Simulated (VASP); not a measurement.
# GaMo59S119 (a cell with a defect) in VASP: a series of runs, part 2 of 3

VASP 6.6.1.

## 4. Single point, PBE

Contents of INCAR:

```
SYSTEM = GaMo59S119
PREC = Accurate ; ENCUT = 400
EDIFF = 1E-6 ; ISMEAR = -1
SIGMA = 0.01 ; LREAL = Auto
LASPH = .TRUE. ; NELM = 120
ALGO = Normal ; ISIF = 2
LWAVE = .FALSE. ; LCHARG = .FALSE.
GGA = PE ; NBANDS = 872
NELECT = 1554.0 ; GGA_COMPAT = .FALSE.
LUSENCCL = .FALSE.
```

Contents of KPOINTS:

```
regular mesh
0
G
  1 1 1
  0 0 0
```

Contents of POSCAR:

```
GaMo59S119
1.0
   15.6116446604      0.0000001412      0.0000000000
   -0.0000001467     16.2240970449      0.0000000000
    0.0000000000      0.0000000000     12.0827026882
Mo S Ga
59 119 1
Direct
   -0.0005495694      0.2222468201      0.2514883150
    0.0996831649      0.0556606799      0.2513307424
   -0.0004081957      0.1112372661      0.7505916445
    0.0995750665      0.2778431887      0.7504588685
    0.0001678474      0.5563652202      0.2518221038
    0.0992126341      0.3892596617      0.2517019290
[... 171 lines left out ...]
    0.9003792692      0.9450950931      0.1206503052
    0.6223071032      0.5432527875      0.2371366431
```

Potentials or basis: VASP PAW PBE potentials, release 64 (Mo_sv, S, Ga_d).

Started as:

```sh
$ cat potpaw_PBE.64/Mo_sv/POTCAR potpaw_PBE.64/S/POTCAR potpaw_PBE.64/Ga_d/POTCAR > POTCAR
$ mpirun -np 1 vasp_gam > vasp.out
```

OUTCAR:

```text
SYSTEM = GaMo59S119
   PREC = Accurate
   ENCUT = 400
   EDIFF = 1E-6
   ISMEAR = -1
   LREAL = Auto
   LASPH = .TRUE.
   NELM = 120
   ISIF = 2
   GGA = PE
   NELECT = 1554.0

 ion  position               nearest neighbor table
   1  0.999  0.222  0.251-  66 2.39  67 2.39  62 2.39 162 2.39  63 2.39 158 2.39  49 3.12  13 3.12
                            53 3.12   2 3.12   6 3.13  48 3.13
   2  0.100  0.056  0.251-  90 2.39  86 2.39  83 2.39  79 2.39  66 2.39  62 2.39   9 3.12  14 3.12
                            13 3.12  49 3.12   1 3.12  21 3.13
   3  1.000  0.111  0.751-  61 2.39 156 2.39 160 2.39  60 2.39  65 2.39  64 2.39   4 3.12  15 3.12
                            50 3.12  51 3.12  59 3.12  12 3.12
   4  0.100  0.278  0.750-  60 2.39  84 2.39  88 2.39  64 2.39  73 2.39  69 2.39   3 3.12   7 3.12
                            51 3.12  19 3.12  16 3.12  15 3.12
   5  0.000  0.556  0.252-  75 2.39 170 2.39  71 2.39 166 2.39  70 2.40  74 2.40  52 3.07  10 3.11
                            57 3.12  17 3.12   6 3.12  53 3.14
   6  0.099  0.389  0.252-  98 2.39  74 2.39  70 2.39  63 2.39  67 2.39  94 2.39  18 3.11  53 3.12
                             5 3.12   1 3.13  13 3.13  17 3.13
   7  1.000  0.444  0.750-  69 2.39  72 2.39 168 2.39  68 2.39  73 2.39 164 2.39  51 3.12   4 3.12
                            19 3.12  54 3.12   8 3.12  55 3.12
   8  0.100  0.611  0.750-  77 2.39  72 2.39  96 2.39  81 2.39  68 2.39  92 2.39  23 3.12  19 3.12
                             7 3.12  11 3.12  55 3.12  20 3.13
   9  0.000  0.889  0.251-  79 2.39  83 2.39  78 2.39  82 2.39 174 2.39 178 2.39   2 3.12  57 3.12
[... 25 lines left out ...]
  22  0.301  0.722  0.250- 125 2.39  95 2.39 102 2.39 106 2.40 129 2.41  99 2.41  34 3.07  29 3.07
                            33 3.11  17 3.11  10 3.13  21 3.13
  23  0.200  0.778  0.751-  81 2.39 100 2.39 104 2.39  77 2.39 101 2.39 105 2.39   8 3.12  24 3.12
                            20 3.12  35 3.12  12 3.12  11 3.12
  24  0.300  0.944  0.751- 100 2.39 127 2.39  85 2.39 104 2.39  89 2.39 123 2.39  23 3.12  36 3.12
                            12 3.12  27 3.12  15 3.12  35 3.13
  25  0.399  0.221  0.250- 111 2.39 115 2.39 114 2.39 110 2.39  87 2.40  91 2.40  30 3.06  14 3.11
                            26 3.12  13 3.12  37 3.13  18 3.14
  26  0.499  0.055  0.251- 130 2.39 126 2.39 133 2.39 114 2.39 137 2.39 110 2.39  25 3.12  44 3.12
                            37 3.12  14 3.12  33 3.12  38 3.13
  27  0.400  0.111  0.750-  85 2.39 112 2.39 109 2.39 113 2.39 108 2.39  89 2.39  16 3.12  39 3.12
                            36 3.12  15 3.12  28 3.12  24 3.12
  28  0.499  0.278  0.750- 120 2.39 108 2.39 131 2.39 135 2.39 112 2.39 117 2.39  31 3.12  16 3.12
                            39 3.12  42 3.12  40 3.12  27 3.12
  29  0.397  0.556  0.246- 122 2.30  99 2.34  95 2.38 118 2.38 121 2.39  17 3.07  22 3.07  18 3.12
                            34 3.14  30 3.18
  30  0.496  0.385  0.246- 121 2.37 115 2.37 111 2.38 118 2.40 141 2.40 145 2.42  25 3.06  18 3.08
                            37 3.12  29 3.18  41 3.20
  31  0.400  0.445  0.750- 120 2.39 117 2.39  93 2.39  97 2.39 116 2.40 119 2.40  20 3.12  42 3.12
                            32 3.12  28 3.12  19 3.12  16 3.13
  32  0.500  0.611  0.750- 143 2.39 116 2.39 124 2.39 128 2.39 119 2.39 139 2.39  42 3.12  43 3.12
                            20 3.12  35 3.12  31 3.12  46 3.12
  33  0.399  0.888  0.252- 103 2.39 126 2.39 107 2.39 129 2.40 130 2.40 125 2.41  34 3.07  22 3.11
                            21 3.11  26 3.12  14 3.12  44 3.12
  34  0.497  0.724  0.245- 122 2.30 129 2.34 125 2.38 149 2.38 153 2.39  22 3.07  33 3.07  44 3.12
                            29 3.14  45 3.18
  35  0.400  0.778  0.750- 101 2.39 123 2.39 127 2.39 105 2.39 128 2.40 124 2.40  46 3.12  32 3.12
                            20 3.12  23 3.12  36 3.13  24 3.13
  36  0.500  0.945  0.750- 151 2.39 127 2.39 123 2.39 109 2.39 147 2.39 113 2.39  47 3.12  24 3.12
                            27 3.12  39 3.12  46 3.12  35 3.13
  37  0.599  0.221  0.250- 137 2.39 133 2.39 111 2.40 134 2.40 138 2.40 115 2.40  41 3.10  30 3.12
                            26 3.12  38 3.12  48 3.12  25 3.13
  38  0.700  0.055  0.251- 154 2.39 137 2.39 150 2.39 133 2.39 157 2.39 161 2.39  56 3.11  44 3.11
                            48 3.12  37 3.12  49 3.13  26 3.13
  39  0.600  0.111  0.750- 132 2.39 109 2.39 135 2.39 136 2.39 113 2.39 131 2.39  40 3.12  28 3.12
                            27 3.12  50 3.12  36 3.12  47 3.12
  40  0.700  0.278  0.750- 144 2.39 155 2.39 131 2.39 135 2.39 159 2.39 140 2.39  39 3.12  54 3.12
                            50 3.12  42 3.12  28 3.12  51 3.12
[... 347 lines left out ...]
   EDIFF  = 0.1E-05   stopping-criterion for ELM
   LREAL  =      T    real-space projection
   EDIFFG = 0.1E-04   stopping-criterion for IOM
   NSW    =      0    number of steps for IOM
   IBRION =     -1    ionic relax: 0-MD 1-quasi-New 2-CG
   NFREE  =      0    steps in history (QN), initial steepest desc. (CG)
   ISIF   =      2    stress and relaxation
   ISYM   =      2    0-nonsym 1-usesym 2-fastsym
   POTIM  = 0.5000    time-step for ionic-motion
   TEBEG  =    0.0;   TEEND  =   0.0 temperature during run
   PSTRESS=    0.0 pullay stress
   NELECT =    1554.0000    total number of electrons
   NUPDOWN=      -1.0000    fix difference up-down
   EMIN   =  10.00;   EMAX   =-10.00  energy-range for DOS
   EFERMI =   0.00;   METHOD = LEGACY
   ISMEAR =    -1;   SIGMA  =   0.01  broadening in eV -4-tet -1-fermi 0-gaus
   EFERMI_NEDOS =   21; number of points for ismear=-14 and -15
   IALGO  =     38    algorithm
   IMIX   =      4    mixing-type and parameters
     AMIX     =   0.40;   BMIX     =  1.00
     AMIX_MAG =   1.60;   BMIX_MAG =  1.00
  volume/ion in A,a.u.               =      17.10       115.38
  Fermi-wavevector in a.u.,A,eV,Ry     =   1.306073  2.468120 23.209176  1.705826
  Thomas-Fermi vector in A             =   2.436899
   LORBIT       =      0    0 simple, 1 ext, 2 COOP (PROOUT), +10 PAW based schemes
   GGA     = PE    functional components
   LHFCALC =     F    Hartree Fock is set to
   AEXX    =    0.0000 exact exchange contribution
   IVDW    =     0    specifies the selected vdW correction
   LEPSILON=     F    determine dielectric tensor
   LRPA    =     F    only Hartree local field effects (RPA)
 non-spin polarized calculation
  energy-cutoff  :      400.00
  volume of cell :     3060.37
 maximum number of plane-waves:     27791
 NGX is ok and might be reduce to   108
   NGX = 51   NGY = 53   NGZ = 39

 number of electron    1554.0000400 magnetization

 Free energy of the ion-electron system (eV)
  ---------------------------------------------------
  ext. energy  EPLUGINS =         0.00000000
  ---------------------------------------------------
  free energy    TOTEN  =     -1276.95073763 eV

  energy without entropy =    -1276.95073759  energy(sigma->0) =    -1276.95073761

 E-fermi :   8.2049     XC(G=0): -11.0732

 val. band max:        8.0358158766   @ k =   0.0000   0.0000   0.0000
 cond. band min:       8.3739846095   @ k =   0.0000   0.0000   0.0000
 fundamental gap:      0.3381687329
 Fermi energy:         8.2049033263

 k-point     1 :       0.0000    0.0000    0.0000
  band No.  band energies     occupation
      1     -53.4858      2.00000
      2     -53.4728      2.00000
      3     -53.4717      2.00000
      4     -53.4709      2.00000
      5     -53.4692      2.00000
      6     -53.4590      2.00000
[... 781 lines left out ...]
    788       9.1620      0.00000
    789       9.2072      0.00000
 [bands above 789 left out]

------------------------ aborting loop because EDIFF is reached ----------------------------------------

  FORCE on cell =-STRESS in cart. coord.  units (eV):
  Direction    XX          YY          ZZ          XY          YZ          ZX
  --------------------------------------------------------------------------------------
  -------------------------------------------------------------------------------------
  Total      141.0394140    142.9250354    105.1413700      1.4203210      0.3678733     -0.5883976
  in kB       73.8376379     74.8248076     55.0441199      0.7435734      0.1925908     -0.3080408
  external PRESSURE =      67.9021885 kB  Pullay stress =       0.0000000 kB

 VOLUME and BASIS-vectors are now :
 -----------------------------------------------------------------------------
  energy-cutoff  :      400.00
  volume of cell :     3060.37
      direct lattice vectors                 reciprocal lattice vectors
    15.611644660  0.000000141  0.000000000     0.064054750  0.000000001 -0.000000000
    -0.000000147 16.224097045  0.000000000    -0.000000001  0.061636712  0.000000000
     0.000000000  0.000000000 12.082702688     0.000000000 -0.000000000  0.082762940

 POSITION                                       TOTAL-FORCE (eV/Angst)
 -----------------------------------------------------------------------------------
     15.60306      3.60575      3.03866        -0.000492      0.000845      0.000589
      1.55622      0.90304      3.03675        -0.000164      0.000380      0.001728
     15.60527      1.80472      9.06918         0.000474     -0.000638      0.002446
      1.55453      4.50775      9.06757        -0.000047      0.000055      0.002383
      0.00262      9.02652      3.04269        -0.002923     -0.002756     -0.004089
      1.54887      6.31539      3.04124         0.000864     -0.000050     -0.001123
[... 171 lines left out ...]
     14.05640     15.33331      1.45778        -0.001267     -0.000716      0.012403
      9.71524      8.81379      2.86525         0.007547     -0.008619      0.002494
 -----------------------------------------------------------------------------------
    total drift:                                0.006520     -0.005046     -0.004999

  FREE ENERGIE OF THE ION-ELECTRON SYSTEM (eV)
  ---------------------------------------------------
  free  energy   TOTEN  =     -1276.9507376263 eV

  energy  without entropy=    -1276.9507375938  energy(sigma->0) =    -1276.95073761
```

Run time: 7.8 min. Hardware: 1 × NVIDIA H100 80GB with 1 thread of AMD EPYC 7R13 (Zen 3), shared host; peak memory 2.5 GiB.

Results:

```
Free energy   : -1276.9507 eV
Largest force : 0.021 eV/Å
```

Levels at points of the mesh, in eV from the Fermi level:
| k point | band 775 | band 776 | band 777 | band 778 | band 779 | band 780 |
| --- | --- | --- | --- | --- | --- | --- |
| (0.00, 0.00, 0.00) | -0.38 | -0.24 | -0.17 | 0.17 | 0.64 | 0.69 |

Caveat: the k points lie up to 0.52 Å⁻¹ apart; the cell carries a net charge on a neutralising background, which shifts energy and pressure; the cell is charged against a uniform background, so pressure and absolute levels hang on convention.

(Part 2 of 3 ends here.)
